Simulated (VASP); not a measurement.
# MnI2 (P-3m1) in VASP: single point with LDA+U

Aim: the single point of MnI2 with LDA+U.

All numbers are computed with VASP 6.6.1; they aren't measurements. Logs are shortened: lines on timing, memory, paths and dates and some standing lists are left out, and cuts for length are marked.

## Step 1: The cell of the first run

The structure is trigonal, space group P-3m1 (No. 164). Conventional cell: a = 4.358 Å, b = 4.358 Å, c = 7.145 Å, α = 90.00°, β = 90.00°, γ = 120.00°. Within 4.1 Å of Mn (site symmetry -3m) lie 6 I at 3.09 Å. Within 4.1 Å of I (site symmetry 3m) lie 3 Mn at 3.09 Å.

## Step 2: Single point, LDA+U

INCAR

```
ALGO     = Normal         # electronic algorithm
EDIFF    = 1E-6           # SCF threshold, eV
ENCUT    = 520            # plane-wave cutoff, eV
ISIF     = 2              # what is computed and relaxed
ISMEAR   = -1             # smearing method
LASPH    = T              # aspherical terms in the spheres
LCHARG   = T              # write CHGCAR
LDAU     = T              # DFT+U
LDAUJ    = 0 0          
LDAUL    = 2 -1           # shell
LDAUPRINT= 1            
LDAUTYPE = 2            
LDAUU    = 5.2 0          # U, eV
LELF     = T              # ELF
LMAXMIX  = 4              # l up to which the mixer works
LREAL    = F              # projectors in reciprocal space
LVHAR    = T            
LWAVE    = F              # write WAVECAR
NBANDS   = 20             # bands
NELM     = 150            # most SCF steps
PREC     = Accurate       # precision mode
SIGMA    = 0.05           # smearing width, eV
```

KPOINTS

```
k-points
0
Gamma
  5 5 3
```

POSCAR

```
MnI2
1.0
    4.3583885400      0.0000000000      0.0000000000
   -2.1791942700      3.7744752000      0.0000000000
    0.0000000000      0.0000000000      7.1452427500
Mn I
1 2
Direct
    0.0000000000      0.0000000000      0.0000000000
    0.3333333333      0.6666666667      0.2500000000
    0.6666666667      0.3333333333      0.7500000000
```

Potentials or basis: VASP PAW LDA potentials, release 64 (Mn_pv, I).

The run is started by

```sh
> cat potpaw_LDA.64/Mn_pv/POTCAR potpaw_LDA.64/I/POTCAR > POTCAR
> mpirun -np 1 vasp_std > vasp.out
```

OUTCAR:

```text
EDIFF = 1E-6
   ENCUT = 520
   ISIF = 2
   ISMEAR = -1
   LASPH = T
   LREAL = F
   NELM = 150
   PREC = Accurate

 ion  position               nearest neighbor table
   1  0.000  0.000  0.000-   2 3.09   3 3.09   3 3.09   2 3.09   3 3.09   2 3.09
   2  0.333  0.667  0.250-   1 3.09   1 3.09   1 3.09
   3  0.667  0.333  0.750-   1 3.09   1 3.09   1 3.09

  LATTYP: Found a hexagonal cell.
 ALAT       =     4.3583885400
 C/A-ratio  =     1.6394230768

  Lattice vectors:

 A1 = (   4.3583885400,   0.0000000000,   0.0000000000)
 A2 = (  -2.1791942700,   3.7744752000,   0.0000000000)
 A3 = (   0.0000000000,   0.0000000000,   7.1452427500)

Analysis of symmetry for initial positions (statically):
=====================================================================
 Subroutine PRICEL returns:
 Original cell was already a primitive cell.

 Routine SETGRP: Setting up the symmetry group for a
 hexagonal supercell.

 Subroutine GETGRP returns: Found 12 space group operations
 (whereof 12 operations were pure point group operations)
 out of a pool of 24 trial point group operations.

The static configuration has the point symmetry D_3d.

Analysis of symmetry for dynamics (positions and initial velocities):
=====================================================================
 Subroutine PRICEL returns:
 Original cell was already a primitive cell.

 Routine SETGRP: Setting up the symmetry group for a
 hexagonal supercell.

 Subroutine GETGRP returns: Found 12 space group operations
 (whereof 12 operations were pure point group operations)
 out of a pool of 24 trial point group operations.

The dynamic configuration has the point symmetry D_3d.

 Subroutine INISYM returns: Found 12 space group operations
 (whereof 12 operations are pure point group operations),
 and found     1 'primitive' translations

----------------------------------------------------------------------------------------

                                     Primitive cell

  volume of cell :     117.5437

  direct lattice vectors                    reciprocal lattice vectors
     4.358388540  0.000000000  0.000000000     0.229442600  0.132468747  0.000000000
    -2.179194270  3.774475200  0.000000000     0.000000000  0.264937494  0.000000000
     0.000000000  0.000000000  7.145242750     0.000000000  0.000000000  0.139953258

  length of vectors
     4.358388540  4.358388544  7.145242750     0.264937494  0.264937494  0.139953258

  position of ions in fractional coordinates (direct lattice)
     0.000000000  0.000000000  0.000000000
     0.333333333  0.666666667  0.250000000
     0.666666667  0.333333333  0.750000000

  ion indices of the primitive-cell ions
   primitive index   ion index
                 1           1
                 2           2
                 3           3

----------------------------------------------------------------------------------------

 KPOINTS: k-points

Automatic generation of k-mesh.
 Grid dimensions read from file:
 generate k-points for:    5    5    3

 Generating k-lattice:

  Cartesian coordinates                     Fractional coordinates (reciprocal lattice)
     0.045888520  0.026493749  0.000000000     0.200000000  0.000000000  0.000000000
     0.000000000  0.052987499  0.000000000     0.000000000  0.200000000  0.000000000
     0.000000000  0.000000000  0.046651086     0.000000000  0.000000000  0.333333333
[... 26 lines left out ...]
   k-points           NKPTS =     12   k-points in BZ     NKDIM =     12   number of bands    NBANDS=     20
   number of dos      NEDOS =    301   number of ions     NIONS =      3
   total plane-waves  NPLWV =  55296
   dimension x,y,z NGX =    32 NGY =   32 NGZ =   54
   dimension x,y,z NGXF=    64 NGYF=   64 NGZF=  108
   ions per type =               1   2
   NGX,Y,Z   is equivalent  to a cutoff of  12.21, 12.21, 12.56 a.u.
   NGXF,Y,Z  is equivalent  to a cutoff of  24.41, 24.41, 25.13 a.u.
 SYSTEM =  unknown system
   PREC   = accura    normal or accurate (medium, high low for compatibility)
   ISTART =      0    job   : 0-new  1-cont  2-samecut
   ICHARG =      2    charge: 1-file 2-atom 10-const
   ISPIN  =      1    spin polarized calculation?
   LNONCOLLINEAR =      F non collinear calculations
   LSORBIT =      F    spin-orbit coupling
   LASPH  =      T    aspherical Exc in radial PAW
   ENCUT  =  520.0 eV  38.22 Ry    6.18 a.u.   8.10  8.10 13.29*2*pi/ulx,y,z
   NELM   =    150;   NELMIN=  2; NELMDL= -5     # of ELM steps
   EDIFF  = 0.1E-05   stopping-criterion for ELM
   LREAL  =      F    real-space projection
   EDIFFG = 0.1E-04   stopping-criterion for IOM
   NSW    =      0    number of steps for IOM
   IBRION =     -1    ionic relax: 0-MD 1-quasi-New 2-CG
   NFREE  =      0    steps in history (QN), initial steepest desc. (CG)
   ISIF   =      2    stress and relaxation
   ISYM   =      2    0-nonsym 1-usesym 2-fastsym
   POTIM  = 0.5000    time-step for ionic-motion
   TEBEG  =    0.0;   TEEND  =   0.0 temperature during run
   PSTRESS=    0.0 pullay stress
   NELECT =      27.0000    total number of electrons
   NUPDOWN=      -1.0000    fix difference up-down
   EMIN   =  10.00;   EMAX   =-10.00  energy-range for DOS
   EFERMI =   0.00;   METHOD = LEGACY
   ISMEAR =    -1;   SIGMA  =   0.05  broadening in eV -4-tet -1-fermi 0-gaus
   EFERMI_NEDOS =   21; number of points for ismear=-14 and -15
   IALGO  =     38    algorithm
   IMIX   =      4    mixing-type and parameters
     AMIX     =   0.40;   BMIX     =  1.00
     AMIX_MAG =   1.60;   BMIX_MAG =  1.00
  volume/ion in A,a.u.               =      39.18       264.41
  Fermi-wavevector in a.u.,A,eV,Ry     =   1.002604  1.894647 13.676787  1.005215
  Thomas-Fermi vector in A             =   2.135102
   LORBIT       =      0    0 simple, 1 ext, 2 COOP (PROOUT), +10 PAW based schemes
 LDA+U is selected, type is set to LDAUTYPE =  2
   angular momentum for each species LDAUL =     2   -1
   U (eV)           for each species LDAUU =   5.2  0.0
   J (eV)           for each species LDAUJ =   0.0  0.0
   GGA     = CA    functional components
   LHFCALC =     F    Hartree Fock is set to
   AEXX    =    0.0000 exact exchange contribution
   IVDW    =     0    specifies the selected vdW correction
   LEPSILON=     F    determine dielectric tensor
   LRPA    =     F    only Hartree local field effects (RPA)
 non-spin polarized calculation
  energy-cutoff  :      520.00
  volume of cell :      117.54
 maximum number of plane-waves:      3180
   NGX = 17   NGY = 17   NGZ = 27

atom =   1  type =  1  l = 2

 onsite density matrix

spin component  1

  0.5543  0.0000 -0.0000  0.3425  0.0000
  0.0000  0.3099  0.0000  0.0000  0.3425
 -0.0000  0.0000  0.8128 -0.0000  0.0000
  0.3425  0.0000 -0.0000  0.3099 -0.0000
  0.0000  0.3425  0.0000 -0.0000  0.5543

spin component  2

  0.5543  0.0000 -0.0000  0.3425  0.0000
  0.0000  0.3099  0.0000  0.0000  0.3425
 -0.0000  0.0000  0.8128 -0.0000  0.0000
  0.3425  0.0000 -0.0000  0.3099 -0.0000
  0.0000  0.3425  0.0000 -0.0000  0.5543

 occupancies and eigenvectors

  o =  0.0684  v = -0.5762  0.0000  0.0000  0.8173 -0.0000  0.0000  0.0000  0.0000  0.0000  0.0000      0.0000  0.0000  0.0000  0.0000  0.0000  0.0000  0.0000  0.0000  0.0000  0.0000
  o =  0.0684  v =  0.0000  0.0000  0.0000  0.0000  0.0000 -0.5762  0.0000  0.0000  0.8173 -0.0000      0.0000  0.0000  0.0000  0.0000  0.0000  0.0000  0.0000  0.0000  0.0000  0.0000
  o =  0.0684  v = -0.0000 -0.8173 -0.0000  0.0000  0.5762  0.0000  0.0000  0.0000  0.0000  0.0000      0.0000  0.0000  0.0000  0.0000  0.0000  0.0000  0.0000  0.0000  0.0000  0.0000
  o =  0.0684  v =  0.0000  0.0000  0.0000  0.0000  0.0000 -0.0000 -0.8173 -0.0000  0.0000  0.5762      0.0000  0.0000  0.0000  0.0000  0.0000  0.0000  0.0000  0.0000  0.0000  0.0000
  o =  0.7957  v =  0.8173  0.0000 -0.0000  0.5762  0.0000  0.0000  0.0000  0.0000  0.0000  0.0000      0.0000  0.0000  0.0000  0.0000  0.0000  0.0000  0.0000  0.0000  0.0000  0.0000
  o =  0.7957  v =  0.0000  0.0000  0.0000  0.0000  0.0000  0.8173  0.0000 -0.0000  0.5762  0.0000      0.0000  0.0000  0.0000  0.0000  0.0000  0.0000  0.0000  0.0000  0.0000  0.0000
  o =  0.7957  v =  0.0000  0.0000  0.0000  0.0000  0.0000 -0.0000  0.5762 -0.0000 -0.0000  0.8173      0.0000  0.0000  0.0000  0.0000  0.0000  0.0000  0.0000  0.0000  0.0000  0.0000
  o =  0.7957  v = -0.0000  0.5762 -0.0000 -0.0000  0.8173  0.0000  0.0000  0.0000  0.0000  0.0000      0.0000  0.0000  0.0000  0.0000  0.0000  0.0000  0.0000  0.0000  0.0000  0.0000
  o =  0.8128  v =  0.0000  0.0000  0.0000  0.0000  0.0000 -0.0000  0.0000  1.0000 -0.0000  0.0000      0.0000  0.0000  0.0000  0.0000  0.0000  0.0000  0.0000  0.0000  0.0000  0.0000
  o =  0.8128  v = -0.0000  0.0000  1.0000 -0.0000  0.0000  0.0000  0.0000  0.0000  0.0000  0.0000      0.0000  0.0000  0.0000  0.0000  0.0000  0.0000  0.0000  0.0000  0.0000  0.0000

 number of electron      27.0000019 magnetization

 Free energy of the ion-electron system (eV)
  ---------------------------------------------------
  ext. energy  EPLUGINS =         0.00000000
  ---------------------------------------------------
  free energy    TOTEN  =        -7.04806623 eV

  energy without entropy =       -6.95539947  energy(sigma->0) =       -7.00173285

 E-fermi :   1.2011     XC(G=0):  -8.3758

 val. band max:        1.1991041620   @ k =   0.0000   0.2000   0.3333
 cond. band min:       1.2407109428   @ k =   0.2000  -0.0000   0.3333
 fundamental gap:      0.0416067808
 Fermi energy:         1.2011152912

 k-point     1 :       0.0000    0.0000    0.0000
  band No.  band energies     occupation
      1     -44.8389      2.00000
      2     -44.8389      2.00000
      3     -44.7972      2.00000
      4     -10.4540      2.00000
      5     -10.0038      2.00000
      6      -1.8032      2.00000
[... 265 lines left out ...]
     19       7.6967      0.00000
     20       8.4709      0.00000

------------------------ aborting loop because EDIFF is reached ----------------------------------------

  FORCE on cell =-STRESS in cart. coord.  units (eV):
  Direction    XX          YY          ZZ          XY          YZ          ZX
  --------------------------------------------------------------------------------------
  -------------------------------------------------------------------------------------
  Total       -6.2216860     -6.2216860     -6.2836121      0.0000000      0.0000000      0.0000000
  in kB      -84.8045523    -84.8045525    -85.6486345      0.0000000      0.0000000      0.0000000
  external PRESSURE =     -85.0859131 kB  Pullay stress =       0.0000000 kB

 VOLUME and BASIS-vectors are now :
 -----------------------------------------------------------------------------
  energy-cutoff  :      520.00
  volume of cell :      117.54
      direct lattice vectors                 reciprocal lattice vectors
     4.358388540  0.000000000  0.000000000     0.229442600  0.132468747  0.000000000
    -2.179194270  3.774475200  0.000000000     0.000000000  0.264937494  0.000000000
     0.000000000  0.000000000  7.145242750     0.000000000  0.000000000  0.139953258

 POSITION                                       TOTAL-FORCE (eV/Angst)
 -----------------------------------------------------------------------------------
      0.00000      0.00000      0.00000        -0.000000      0.000000     -0.000000
     -0.00000      2.51632      1.78631         0.000000      0.000000     -1.431432
      2.17919      1.25816      5.35893        -0.000000      0.000000      1.431432
 -----------------------------------------------------------------------------------
    total drift:                               -0.000000     -0.000000      0.000000

  FREE ENERGIE OF THE ION-ELECTRON SYSTEM (eV)
  ---------------------------------------------------
  free  energy   TOTEN  =        -7.0480662314 eV

  energy  without entropy=       -6.9553994717  energy(sigma->0) =       -7.00173285
```

It took 34 s on 1 thread of AMD EPYC 7R43 (Zen 3), shared host; peak memory 0.16 GiB.

Results:

```yaml
Free_energy: -7.0481 eV
Pressure: -8.5 GPa
Largest_force: 1.431 eV/Å
```

Forces on the atoms (eV/Å):
```
Mn   0.000  0.000  0.000
I    0.000  0.000 -1.431
I    0.000  0.000  1.431
```

Stress tensor (GPa, compression positive):
```
-8.48  0.00  0.00
 0.00 -8.48  0.00
 0.00  0.00 -8.56
```

Eigenvalues of the final occupation matrices:
```csv
site,spin,trace,eigenvalues
site 1 d,1,2.54,0.07 0.07 0.80 0.80 0.81
site 1 d,2,2.54,0.07 0.07 0.80 0.80 0.81
```

Caveat: spin-orbit coupling is left out, which moves the levels of the heavy elements; an odd number of electrons without spin polarisation forces a metal; a magnetic or distorted state may lie lower; the run has no spin polarisation; U without spin polarisation on a metal has little footing. Spin polarisation is off, so any magnetic state and its effect on volume and gap are missing.
